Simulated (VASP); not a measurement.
# A VASP study of Sn4Pd (PBE + D3(BJ)): structure first, properties next, part 3 of 6

Aim: relax Sn4Pd with PBE + D3(BJ), compute its properties on that cell and hold them against experiment. The start is a cell from a database of measured crystal structures.

VASP 6.6.1, plane waves and PAW; the level of theory is named at each step.

Still holding for the runs below: The k-mesh is coarse for a metal.

So far. Step 3 (Relaxing cell and atoms (PBE + D3(BJ))): It ends with a largest force of 0.008 eV/Å and a pressure of 0.02 GPa. The volume lies +0.8 % from that of the database's start. Step 4 (Density, ELF and potential (PBE + D3(BJ))): The pressure is 0.00 GPa and the largest force 0.017 eV/Å.

## (5) Bands along the symmetry lines (PBE + D3(BJ))

Level of this step: PBE with D3(BJ); plane waves and PAW (Sn_d, Pd) (VASP).

The mesh alone shows little of the dispersion and can miss band extrema, so KPOINTS_OPT adds a path through the symmetry points after the self-consistent cycle.

INCAR

```
SYSTEM = Sn4Pd
PREC = Accurate
ENCUT = 400
EDIFF = 1E-06
NELM = 100
ISMEAR = 1
SIGMA = 0.2
LREAL = .FALSE.
ALGO = Normal
GGA = PE
IVDW = 12
NBANDS = 95
LASPH = .TRUE.
LORBIT = 11
LWAVE = .FALSE.
LCHARG = .FALSE.
KPAR = 4
NCORE = 2
```

POSCAR

```
Sn4Pd
1.0
    3.2378176200     -5.7858498800      0.0000000000
    3.2378176200      5.7858498800      0.0000000000
    0.0000000000      0.0000000000      6.3351411800
Sn Pd
8 2
Direct
    0.0417792750      0.2979906100      0.8302381140
    0.7020093900      0.9582207250      0.1697618860
    0.5417792750      0.7979906100      0.6697618860
    0.2020093900      0.4582207250      0.3302381140
    0.4582207250      0.2020093900      0.6697618860
    0.7979906100      0.5417792750      0.3302381140
    0.9582207250      0.7020093900      0.8302381140
    0.2979906100      0.0417792750      0.1697618860
    0.5000000000      0.5000000000      0.0000000000
    0.0000000000      0.0000000000      0.5000000000
```

KPOINTS

```
Automatic mesh
0
Gamma
4 4 3
0 0 0
```

KPOINTS_OPT

```
Line mode
12
Line-mode
Reciprocal
  0.00000000   0.00000000   0.00000000 GAMMA
  0.32829075   0.32829075   0.00000000 X

  0.32829075   0.32829075   0.00000000 X
  0.00000000   0.50000000   0.00000000 S

  0.00000000   0.50000000   0.00000000 S
  0.00000000   0.50000000   0.50000000 R

  0.00000000   0.50000000   0.50000000 R
  0.32829075   0.32829075   0.50000000 A

  0.32829075   0.32829075   0.50000000 A
  0.00000000   0.00000000   0.50000000 Z

  0.00000000   0.00000000   0.50000000 Z
  0.00000000   0.00000000   0.00000000 GAMMA

  0.00000000   0.00000000   0.00000000 GAMMA
 -0.50000000   0.50000000   0.00000000 Y

 -0.50000000   0.50000000   0.00000000 Y
 -0.32829075   0.67170925   0.00000000 X1

 -0.32829075   0.67170925   0.00000000 X1
 -0.32829075   0.67170925   0.50000000 A1

 -0.32829075   0.67170925   0.50000000 A1
 -0.50000000   0.50000000   0.50000000 T

 -0.50000000   0.50000000   0.50000000 T
 -0.50000000   0.50000000   0.00000000 Y

  0.00000000   0.00000000   0.50000000 Z
 -0.50000000   0.50000000   0.50000000 T
```

PAW data sets: Sn_d and Pd (PBE family, release 64).

Launch:

```bash
mpirun -np 8 vasp_std
```

What it wrote:

```text
[... set-up lines as in an earlier step ...]
 entering main loop
       N       E                     dE             d eps       ncg     rms          rms(c)
DAV:   1     0.152601376818E+04    0.15260E+04   -0.48788E+04  2971   0.193E+03
DAV:   2     0.243841734357E+03   -0.12822E+04   -0.12168E+04  2660   0.591E+02
DAV:   3    -0.248808291019E+02   -0.26872E+03   -0.25823E+03  2799   0.202E+02
DAV:   4    -0.435678219540E+02   -0.18687E+02   -0.18459E+02  3096   0.596E+01
DAV:   5    -0.441015819779E+02   -0.53376E+00   -0.53339E+00  3104   0.106E+01    0.901E+00
DAV:   6    -0.437162084571E+02    0.38537E+00   -0.12778E+00  3348   0.536E+00    0.449E+00
DAV:   7    -0.436039172328E+02    0.11229E+00   -0.28830E-01  3073   0.360E+00    0.283E+00
DAV:   8    -0.435449129034E+02    0.59004E-01   -0.16778E-01  2922   0.185E+00    0.383E-01
DAV:   9    -0.435441781300E+02    0.73477E-03   -0.19446E-02  3498   0.747E-01    0.211E-01
DAV:  10    -0.435441020127E+02    0.76117E-04   -0.21780E-03  3394   0.202E-01    0.550E-02
DAV:  11    -0.435440852175E+02    0.16795E-04   -0.18144E-04  2994   0.624E-02    0.324E-02
DAV:  12    -0.435440930666E+02   -0.78491E-05   -0.38063E-05  2842   0.267E-02    0.725E-03
DAV:  13    -0.435440903231E+02    0.27435E-05   -0.52497E-06  2562   0.126E-02    0.365E-03
DAV:  14    -0.435440896305E+02    0.69261E-06   -0.55413E-07  1643   0.309E-03
   1 F= -.47913778E+02 E0= -.47915278E+02  d E =0.449813E-02
 Start KPOINTS_OPT (optional k-point list driver)
k-point batch [1-14\144]
       N       E                     dE             ncg
DAV:   1     0.112009430704E+05   -0.75660E+04     2943
DAV:   2    -0.686260586405E+04   -0.18064E+05     2660
DAV:   3    -0.106583010523E+05   -0.37957E+04     2807
DAV:   4    -0.109188189917E+05   -0.26052E+03     3080
DAV:   5    -0.109262739701E+05   -0.74550E+01     3113
DAV:   6    -0.109266473074E+05   -0.37334E+00     3830
DAV:   7    -0.109266516880E+05   -0.43806E-02     3729
DAV:   8    -0.109266518216E+05   -0.13355E-03     3829
DAV:   9    -0.109266518235E+05   -0.18935E-05     2065
DAV:  10    -0.109266518240E+05   -0.47305E-06     1785
[...]
k-point batch [141-144\144]
       N       E                     dE             ncg
DAV:   1     0.228682437189E+05   -0.69553E+04      837
DAV:   2     0.177928821955E+05   -0.50754E+04      760
DAV:   3     0.167522033822E+05   -0.10407E+04      811
DAV:   4     0.166776733365E+05   -0.74530E+02      865
DAV:   5     0.166755078987E+05   -0.21654E+01      880
DAV:   6     0.166753975507E+05   -0.11035E+00     1100
DAV:   7     0.166753963861E+05   -0.11645E-02     1072
DAV:   8     0.166753963532E+05   -0.32949E-04     1086
DAV:   9     0.166753963527E+05   -0.48658E-06      584
```

Run time: 2 min. Hardware: 8 MPI ranks of Intel Xeon 6975P-C (Granite Rapids), shared host; peak memory 2.8 GiB; 16 min of CPU time.

From OUTCAR (step 5):

```text
 Found     14 irreducible k-points:

   k-points           NKPTS =     14   k-points in BZ     NKDIM =     14   number of bands    NBANDS=     95

   NELECT =     132.0000    total number of electrons

 E-fermi :   8.8238

 k-point     1 :       0.0000    0.0000    0.0000
  band No.  band energies     occupation
    ...
     65       7.9555      2.00000
     66       8.3732      2.00650
     67       8.5993      2.06720
     68       8.6871      1.90793
     69       8.7596      1.51328
     70       9.0969     -0.06591
     71       9.7961     -0.00000
     72      12.0411     -0.00000
     73      12.4348     -0.00000
     74      13.2428      0.00000
    ...

 k-point     2 :       0.2500    0.0000    0.0000
  band No.  band energies     occupation
    ...
     63       6.7560      2.00000
     64       7.3198      2.00000
     65       7.5367      2.00000
     66       8.5579      2.06801
     67       8.8448      0.82324
     68       9.3600     -0.00099
     69       9.8876     -0.00000
     70       9.9767     -0.00000
     71      10.6365     -0.00000
     72      10.9490     -0.00000
    ...

 Edisp (eV)   -4.36969

  Total      -0.00311     0.09813    -0.09828     0.00000     0.00000     0.00000
  in kB      -0.02102     0.66238    -0.66337     0.00000     0.00000     0.00000
  external pressure =       -0.01 kB  Pullay stress =        0.00 kB

 POSITION                                       TOTAL-FORCE (eV/Angst)
 -----------------------------------------------------------------------------------
      1.10011      1.48240      5.25968        -0.009233     -0.013970      0.004549
      5.37552      1.48240      1.07547         0.009233     -0.013970     -0.004549
      4.33793      1.48240      4.24304        -0.009233     -0.013970     -0.004549
      2.13770      1.48240      2.09211         0.009233     -0.013970      0.004549
      2.13770     -1.48240      4.24304         0.009233      0.013970     -0.004549
      4.33793     -1.48240      2.09211        -0.009233      0.013970      0.004549
      5.37552     -1.48240      5.25968         0.009233      0.013970      0.004549
      1.10011     -1.48240      1.07547        -0.009233      0.013970     -0.004549
      3.23782      0.00000      0.00000         0.000000      0.000000      0.000000
      0.00000      0.00000      3.16757         0.000000      0.000000      0.000000
 -----------------------------------------------------------------------------------
    total drift:                                0.000000      0.000000      0.000000

  FREE ENERGIE OF THE ION-ELECTRON SYSTEM (eV)
  ---------------------------------------------------
  free  energy   TOTEN  =       -47.9137781298 eV

  energy  without entropy=      -47.9182762620  energy(sigma->0) =      -47.91527751

[... 11 parts as in an earlier step ...]

[... 3 further parts left out ...]
```

Spin-orbit coupling is off here; with elements this heavy it splits and shifts levels by tenths of an eV or more.

This step gave:

* bands: 95
* pressure: -7.34e-4 GPa

Electronic bands along the path, in eV, zero at the Fermi level; # counts the bands kept:

```tsv
point	#23	#24	#25	#26	#27	#28	#29	#30
Γ	-2.06	-1.85	-0.87	-0.45	-0.22	-0.14	-0.06	0.27
0.45 of the way	-1.97	-1.16	-1.11	-1.02	0.40	0.46	1.09	1.28
X	-0.85	-0.59	-0.45	0.22	0.30	0.97	0.99	1.10
0.45 of the way	-1.54	-1.21	-0.53	0.04	0.28	1.17	1.23	1.51
S	-1.57	-1.57	-0.98	-0.98	1.03	1.03	1.48	1.48
0.45 of the way	-1.39	-1.39	-0.69	-0.69	0.76	0.76	1.29	1.29
R	-0.92	-0.92	-0.35	-0.35	0.32	0.32	1.15	1.15
0.55 of the way	-0.67	-0.64	-0.35	-0.08	0.54	0.70	0.86	1.27
A	-0.51	-0.51	0.00	0.00	0.67	0.67	1.30	1.30
0.55 of the way	-1.58	-1.58	-0.65	-0.65	1.16	1.16	1.74	1.74
Z	-2.49	-2.49	-0.93	-0.93	2.60	2.60	2.81	2.81
0.55 of the way	-2.40	-2.35	-1.67	0.18	0.58	0.74	0.83	1.72
Γ	-2.06	-1.85	-0.87	-0.45	-0.22	-0.14	-0.06	0.27
0.45 of the way	-2.14	-2.05	-0.51	-0.26	-0.18	0.42	0.95	1.04
Y	-1.87	-1.33	-1.01	-0.31	-0.14	0.98	1.35	1.81
0.45 of the way	-1.36	-0.72	-0.41	-0.36	-0.04	0.60	1.31	1.43
X1	-0.85	-0.59	-0.45	0.22	0.30	0.97	0.99	1.10
0.45 of the way	-1.59	-1.07	-0.59	0.12	1.02	1.13	1.26	1.85
A1	-0.51	-0.51	0.00	0.00	0.67	0.67	1.30	1.30
0.45 of the way	-0.54	-0.54	-0.21	-0.21	0.66	0.66	1.33	1.33
T	-0.86	-0.86	-0.05	-0.05	0.44	0.44	1.00	1.00
0.55 of the way	-1.24	-0.90	-0.57	-0.12	0.06	0.21	0.99	1.29
Y	-1.87	-1.33	-1.01	-0.31	-0.14	0.98	1.35	1.81
jump to Z	-2.49	-2.49	-0.93	-0.93	2.60	2.60	2.81	2.81
0.45 of the way	-1.74	-1.74	-0.67	-0.67	1.16	1.16	1.90	1.90
T	-0.86	-0.86	-0.05	-0.05	0.44	0.44	1.00	1.00
```

Of the projections kept (Sn, Pd), the largest for each band there; the rest of the weight can lie on other orbitals:

```tsv
point	#23	#24	#25	#26	#27	#28	#29	#30
Γ	Sn 0.76	Sn 0.80	Pd 0.54	Sn 0.63	Pd 0.56	Sn 0.74	Sn 0.63	Sn 0.86
X	Sn 0.88	Sn 0.68	Sn 0.89	Sn 0.78	Sn 0.87	Sn 0.85	Sn 0.68	Sn 0.67
S	Sn 0.60	Sn 0.60	Sn 0.63	Sn 0.63	Sn 0.80	Sn 0.80	Sn 0.77	Sn 0.77
R	Sn 0.90	Sn 0.90	Sn 0.76	Sn 0.76	Sn 0.70	Sn 0.70	Sn 0.75	Sn 0.75
A	Sn 0.83	Sn 0.83	Sn 0.90	Sn 0.90	Sn 0.79	Sn 0.79	Sn 0.78	Sn 0.78
Z	Pd 0.80	Pd 0.80	Sn 0.66	Sn 0.66	Sn 0.83	Sn 0.83	Sn 0.94	Sn 0.94
```

There is no gap at this level.

## (6) Density of states (PBE + D3(BJ))

Here the states are counted by energy and projected on the atoms. The mesh is finer than in the run before.

INCAR, as its differences from that of step 5:

```diff
@@ -5,3 +5,3 @@
 NELM = 100
-ISMEAR = 1
+ISMEAR = -5
 SIGMA = 0.2
@@ -16,3 +16,3 @@
 LCHARG = .FALSE.
-KPAR = 4
-NCORE = 2
+KPAR = 8
+NEDOS = 2001
```

POSCAR is that of step 5.

KPOINTS

```
Automatic mesh
0
Gamma
5 5 5
0 0 0
```

Launch:

```bash
mpirun -np 8 vasp_std
```

What it wrote:

```text
[banner, memory and clock lines left out]
running    8 mpi-ranks, on    1 nodes
 distrk:  each k-point on    1 cores,    8 groups
 distr:  one band on    1 cores,    1 groups

 POSCAR found type information on POSCAR SnPd
 POSCAR found :  2 types and      10 ions
|                                                                             |
|           W    W    AA    RRRRR   N    N  II  N    N   GGGG   !!!           |
|           W    W   A  A   R    R  NN   N  II  NN   N  G    G  !!!           |
|           W    W  A    A  R    R  N N  N  II  N N  N  G       !!!           |
|           W WW W  AAAAAA  RRRRR   N  N N  II  N  N N  G  GGG   !            |
|           WW  WW  A    A  R   R   N   NN  II  N   NN  G    G                |
|           W    W  A    A  R    R  N    N  II  N    N   GGGG   !!!           |
|                                                                             |
|     For optimal performance we recommend to set                             |
|       NCORE = 2 up to number-of-cores-per-socket                            |
|     NCORE specifies how many cores store one orbital (NPAR=cpu/NCORE).      |
|     This setting can greatly improve the performance of VASP for DFT.       |
|     The default, NCORE=1 might be grossly inefficient on modern             |
|     multi-core architectures or massively parallel machines. Do your        |
|     Unfortunately you need to use the default for GW and RPA                |
|     calculations (for HF NCORE is supported but not extensively tested      |
|     yet).                                                                   |
|                                                                             |

 LDA part: xc-table for (Slater+PW92), standard interpolation
 POSCAR, INCAR and KPOINTS ok, starting setup
 FFT: planning ... GRIDC
 FFT: planning ... GRID_SOFT
 FFT: planning ... GRID
 WAVECAR not read
 entering main loop
       N       E                     dE             d eps       ncg     rms          rms(c)
DAV:   1     0.153309111419E+04    0.15331E+04   -0.48700E+04  5638   0.192E+03
DAV:   2     0.246849625853E+03   -0.12862E+04   -0.12201E+04  5130   0.589E+02
DAV:   3    -0.244480769644E+02   -0.27130E+03   -0.26043E+03  5409   0.203E+02
DAV:   4    -0.434000820114E+02   -0.18952E+02   -0.18700E+02  5980   0.598E+01
DAV:   5    -0.439356038535E+02   -0.53552E+00   -0.53507E+00  5933   0.106E+01    0.907E+00
DAV:   6    -0.435535797025E+02    0.38202E+00   -0.14986E+00  6508   0.567E+00    0.454E+00
DAV:   7    -0.434195660068E+02    0.13401E+00   -0.34909E-01  5813   0.380E+00    0.300E+00
DAV:   8    -0.433561200715E+02    0.63446E-01   -0.18935E-01  5678   0.193E+00    0.401E-01
DAV:   9    -0.433556584061E+02    0.46167E-03   -0.20383E-02  6757   0.769E-01    0.221E-01
DAV:  10    -0.433553565819E+02    0.30182E-03   -0.22501E-03  6613   0.208E-01    0.555E-02
DAV:  11    -0.433553944177E+02   -0.37836E-04   -0.18356E-04  5868   0.626E-02    0.320E-02
DAV:  12    -0.433553813664E+02    0.13051E-04   -0.38806E-05  5502   0.270E-02    0.759E-03
DAV:  13    -0.433553796148E+02    0.17517E-05   -0.55454E-06  4924   0.136E-02    0.361E-03
DAV:  14    -0.433553768881E+02    0.27267E-05   -0.58196E-07  3129   0.314E-03    0.128E-03
DAV:  15    -0.433553779864E+02   -0.10983E-05   -0.13383E-07  3076   0.195E-03    0.430E-04
DAV:  16    -0.433553783005E+02   -0.31410E-06   -0.55365E-08  3069   0.127E-03
   1 F= -.47725067E+02 E0= -.47725067E+02  d E =0.000000E+00
|                                                                             |
|           W    W    AA    RRRRR   N    N  II  N    N   GGGG   !!!           |
|           W    W   A  A   R    R  NN   N  II  NN   N  G    G  !!!           |
|           W    W  A    A  R    R  N N  N  II  N N  N  G       !!!           |
|           W WW W  AAAAAA  RRRRR   N  N N  II  N  N N  G  GGG   !            |
|           WW  WW  A    A  R   R   N   NN  II  N   NN  G    G                |
|           W    W  A    A  R    R  N    N  II  N    N   GGGG   !!!           |
|                                                                             |
|     Tetrahedron method does not include variations of the Fermi             |
|     occupations, so forces and stress will be inaccurate. We suggest        |
|     using a different smearing scheme ISMEAR = 1 or 2 for metals in         |
|     relaxations.                                                            |
|                                                                             |
```

Run time: 41 s. Hardware: 8 MPI ranks; peak memory 3.9 GiB; 5.4 min of CPU time.

OUTCAR, selected parts (step 6):

```text
   k-points           NKPTS =     27   k-points in BZ     NKDIM =     27   number of bands    NBANDS=     95

   NELECT =     132.0000    total number of electrons

 E-fermi :   8.7695

 k-point     1 :       0.0000    0.0000    0.0000
  band No.  band energies     occupation
    ...
     63       6.7635      2.00000
     64       6.9703      2.00000
     65       7.9441      2.00000
     66       8.3657      2.00315
     67       8.5838      1.94561
     68       8.6778      0.11771
     69       8.7565      0.00036
     70       9.0969      0.00000
     71       9.7916      0.00000
     72      12.0403      0.00000
    ...

 Edisp (eV)   -4.36969

  Total      -0.44812    -0.08808     0.15460     0.00000     0.00000     0.00000
  in kB      -3.02479    -0.59456     1.04355     0.00000     0.00000     0.00000
  external pressure =       -0.86 kB  Pullay stress =        0.00 kB

 POSITION                                       TOTAL-FORCE (eV/Angst)
 -----------------------------------------------------------------------------------
      1.10011      1.48240      5.25968        -0.003305     -0.038183      0.013465
      5.37552      1.48240      1.07547         0.003305     -0.038183     -0.013465
      4.33793      1.48240      4.24304        -0.003305     -0.038183     -0.013465
      2.13770      1.48240      2.09211         0.003305     -0.038183      0.013465
      2.13770     -1.48240      4.24304         0.003305      0.038183     -0.013465
      4.33793     -1.48240      2.09211        -0.003305      0.038183      0.013465
      5.37552     -1.48240      5.25968         0.003305      0.038183      0.013465
      1.10011     -1.48240      1.07547        -0.003305      0.038183     -0.013465
      3.23782      0.00000      0.00000         0.000000     -0.000000      0.000000
      0.00000      0.00000      3.16757         0.000000     -0.000000      0.000000
 -----------------------------------------------------------------------------------
    total drift:                                0.000000      0.000000      0.000000

  FREE ENERGIE OF THE ION-ELECTRON SYSTEM (eV)
  ---------------------------------------------------
  free  energy   TOTEN  =       -47.7250667999 eV

  energy  without entropy=      -47.7250667999  energy(sigma->0) =      -47.72506680

[... 7 parts as in an earlier step ...]

[... 9 further parts left out ...]
```

With tetrahedra the forces and stress of a metal are not exact derivatives of the energy.

This step gave:

| Item | Value |
| --- | --- |
| SCF cycles | 16 |
| irreducible k-points | 27 |
| free energy (TOTEN) | -47.73 eV |
| Fermi energy | 8.770 eV |
| pressure | -0.08586 GPa |
| DOS at the Fermi level | 3.078 states/eV/cell |

The density of states has structure finer than the step of the table below, so its rows give means over 0.5 eV, whole bins alone (the curve runs from -12.0 to 2.95 eV). Peaks (eV: height): total -3.89: 28.5, -3.45: 20.3, -3.23: 15.1, -2.42: 8.46; Pd d -3.89: 19.1, -3.45: 14.6, -3.23: 9.45; Sn p -3.89: 3.36, -0.21: 2.69, 1.55: 2.78, 2.51: 2.16; Sn s -9.19: 2.20, -7.50: 2.86, -6.25: 3.04, -5.73: 2.31; Pd p -1.98: 0.294, -1.39: 0.301, -0.88: 0.295, -0.36: 0.384.

States under -12.0 eV and over 2.9 eV are left out. Density of states against energy, zero at the Fermi level; means over each step; values in states/eV/cell:

```tsv
energy (eV)	total	Pd d	Sn p	Sn s	Pd p	Pd s
-11.5	0	0	0	0	0	0
-11.0	0.350	2.6e-4	0.00360	0.179	0.00102	0.0205
-10.5	1.29	0.00199	0.0289	0.655	0.00821	0.0714
-10.0	1.65	0.00461	0.0572	0.821	0.0161	0.0867
-9.5	2.10	0.00997	0.0959	1.05	0.0356	0.0703
-9.0	2.20	0.0169	0.113	1.12	0.0454	0.0492
-8.5	3.00	0.0648	0.178	1.52	0.0574	0.0557
-8.0	3.36	0.120	0.197	1.72	0.0603	0.0692
-7.5	4.84	0.281	0.281	2.50	0.0829	0.0962
-7.0	3.60	0.310	0.221	1.83	0.0590	0.0635
-6.5	2.80	0.326	0.165	1.42	0.0535	0.0293
-6.0	4.89	0.789	0.303	2.36	0.0950	0.0347
-5.5	1.88	0.432	0.0894	0.886	0.0255	0.0120
-5.0	0.882	0.258	0.230	0.0231	0.00433	0.0368
-4.5	5.91	2.49	1.24	0.181	0.0396	0.159
-4.0	15.0	9.44	1.97	0.255	0.102	0.146
-3.5	10.8	7.71	0.886	0.271	0.0633	0.186
-3.0	9.29	5.44	1.14	0.584	0.0884	0.263
-2.5	6.70	2.64	1.42	0.405	0.157	0.181
-2.0	6.79	1.75	1.86	0.498	0.267	0.0991
-1.5	5.38	0.871	1.70	0.439	0.258	0.0740
-1.0	4.49	0.521	1.51	0.364	0.244	0.0566
-0.5	4.27	0.437	1.49	0.359	0.233	0.0371
0.0	3.99	0.447	1.36	0.413	0.167	0.0389
0.5	4.34	0.489	1.40	0.557	0.160	0.0636
1.0	3.53	0.371	1.17	0.420	0.106	0.0350
1.5	6.15	0.629	2.12	0.571	0.151	0.0668
2.0	4.80	0.412	1.71	0.399	0.104	0.0754
2.5	4.97	0.401	1.83	0.362	0.0932	0.0903
```

The finer mesh and the other smearing move the Fermi level by -0.05 eV from the 4×4×3 run, one measure of the sampling error in the zero of the bands above. Of the states within 0.3 eV of the Fermi level, the largest shares in the PAW spheres are Sn p 34 %, Pd d 11 % and Sn s 10 %. The rest lies in smaller channels or between the spheres.

(Continued in part 4 of 6.)

[Lines on the potential files, build, host, timing and source positions are cut from VASP's logs without a mark.]

[Logs are printed without paths, hosts, clocks, repeated set-up lines and the standing remarks that a program may print on its own settings, such as how far it seeks lower states.]

[Hosts, paths, dates, database ids (printed as entryN), source tags and the programs' standing remarks are cut or masked in the printed files.]

[A measured line is paired with the nearest computed mode of its activity, which favours agreement.]

[In band tables of VASP the shares of atoms and orbitals are scaled to a sum of 1 inside the atoms' spheres.]
